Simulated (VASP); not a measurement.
# BaTe: energy along a vibration (SMASS = -2)

BaTe, R3m (no. 160), 2 atoms in the cell. PBE, energy along a line of displacements; PAW potentials Ba_sv, Te (PBE set).

Mode: optical mode at Gamma along [111]; Step along the mode (Å): 0.01.

## Input

INCAR:
```
SYSTEM = BaTe
  GGA = PE
  PREC = Accurate
  ENCUT = 300
  EDIFF = 1E-8
  ALGO = Normal
  LREAL = .FALSE.
  LASPH = .TRUE.
  ISMEAR = 0
  SIGMA = 0.03
  ISYM = 0
  LWAVE = .FALSE.
  LCHARG = .FALSE.
  IBRION = 0
  SMASS = -2
  POTIM = 1
  NSW = 9
  NELMIN = 4
  KPAR = 2
```

KPOINTS:
```
Automatic mesh
0
Gamma
  6 6 6
  0 0 0
```

POSCAR:
```
BaTe
1.0
    0.0000000000      3.4100000000      3.4100000000
    3.4100000000      0.0000000000      3.4100000000
    3.4100000000      3.4100000000      0.0000000000
Ba Te
1 1
Direct
   -0.0016309455     -0.0016309455     -0.0016309455
    0.5017552731      0.5017552731      0.5017552731

    0.0027807620   0.0027807620   0.0027807620
   -0.0029927407  -0.0029927407  -0.0029927407
```

Commands:
```
cat potpaw_PBE.64/Ba_sv/POTCAR potpaw_PBE.64/Te/POTCAR > POTCAR
mpirun -np 2 vasp_std > vasp.out
```

## Result

- Harmonic frequency (THz, negative if unstable): 3.35
- Force constant (eV/Å²): 3.04
- Cubic term (eV/Å³): 0.0
- Quartic term (eV/Å⁴): 0

Energy along the mode:

| Displacement (Å) | Energy (meV) |
|---|---|
| -0.040 | 2.435 |
| -0.030 | 1.369 |
| -0.020 | 0.609 |
| -0.010 | 0.152 |
| 0.000 | 0.000 |
| 0.010 | 0.152 |
| 0.020 | 0.609 |
| 0.030 | 1.369 |
| 0.040 | 2.435 |

OSZICAR:
```
N       E                     dE             d eps       ncg     rms          rms(c)
DAV:   1     0.666169900255E+02    0.66617E+02   -0.47332E+03  2688   0.719E+02
DAV:   2    -0.487728344471E+01   -0.71494E+02   -0.67034E+02  3456   0.156E+02
DAV:   3    -0.850492326583E+01   -0.36276E+01   -0.36048E+01  3484   0.391E+01
DAV:   4    -0.859517306807E+01   -0.90250E-01   -0.90175E-01  3624   0.645E+00
DAV:   5    -0.859782624224E+01   -0.26532E-02   -0.26530E-02  3820   0.924E-01    0.420E+00
DAV:   6    -0.850358248680E+01    0.94244E-01   -0.16078E-01  3200   0.203E+00    0.280E+00
DAV:   7    -0.850496182411E+01   -0.13793E-02   -0.12367E-01  3484   0.201E+00    0.781E-01
DAV:   8    -0.850855599270E+01   -0.35942E-02   -0.13696E-02  3108   0.748E-01    0.161E-01
DAV:   9    -0.850908053906E+01   -0.52455E-03   -0.82548E-04  3472   0.203E-01    0.485E-02
DAV:  10    -0.850922623665E+01   -0.14570E-03   -0.12889E-04  3064   0.737E-02    0.170E-02
DAV:  11    -0.850925785949E+01   -0.31623E-04   -0.62063E-05  3264   0.479E-02    0.156E-02
DAV:  12    -0.850925717651E+01    0.68298E-06   -0.38261E-06  3408   0.131E-02    0.225E-03
[... left out ...]
      7 T=  2652. E= -.81683242E+01 F= -.85110835E+01 E0= -.85110835E+01  EK= 0.34276E+00 SP= 0.00E+00 SK= 0.00E+00
      8 T=  2652. E= -.81675634E+01 F= -.85103227E+01 E0= -.85103227E+01  EK= 0.34276E+00 SP= 0.00E+00 SK= 0.00E+00
[... last step whole ...]
       N       E                     dE             d eps       ncg     rms          rms(c)
DAV:   1    -0.850925558505E+01    0.10671E-02   -0.11443E-04  2636   0.895E-01    0.361E-04
DAV:   2    -0.850925731174E+01   -0.17267E-05   -0.16643E-05  2812   0.102E-02    0.219E-04
DAV:   3    -0.850925732921E+01   -0.17471E-07   -0.17395E-07  2032   0.115E-03    0.149E-04
DAV:   4    -0.850925732959E+01   -0.38426E-09   -0.55645E-09  1924   0.213E-04
      9 T=  2652. E= -.81664981E+01 F= -.85092573E+01 E0= -.85092573E+01  EK= 0.34276E+00 SP= 0.00E+00 SK= 0.00E+00
```

Limits: NELMIN = 4 forces that many electronic steps, so a loose EDIFF looks better here than it is.

VASP 6.6.1 took 95 s on 2 cores (AMD EPYC 7R43 (Zen 3)), a shared host.
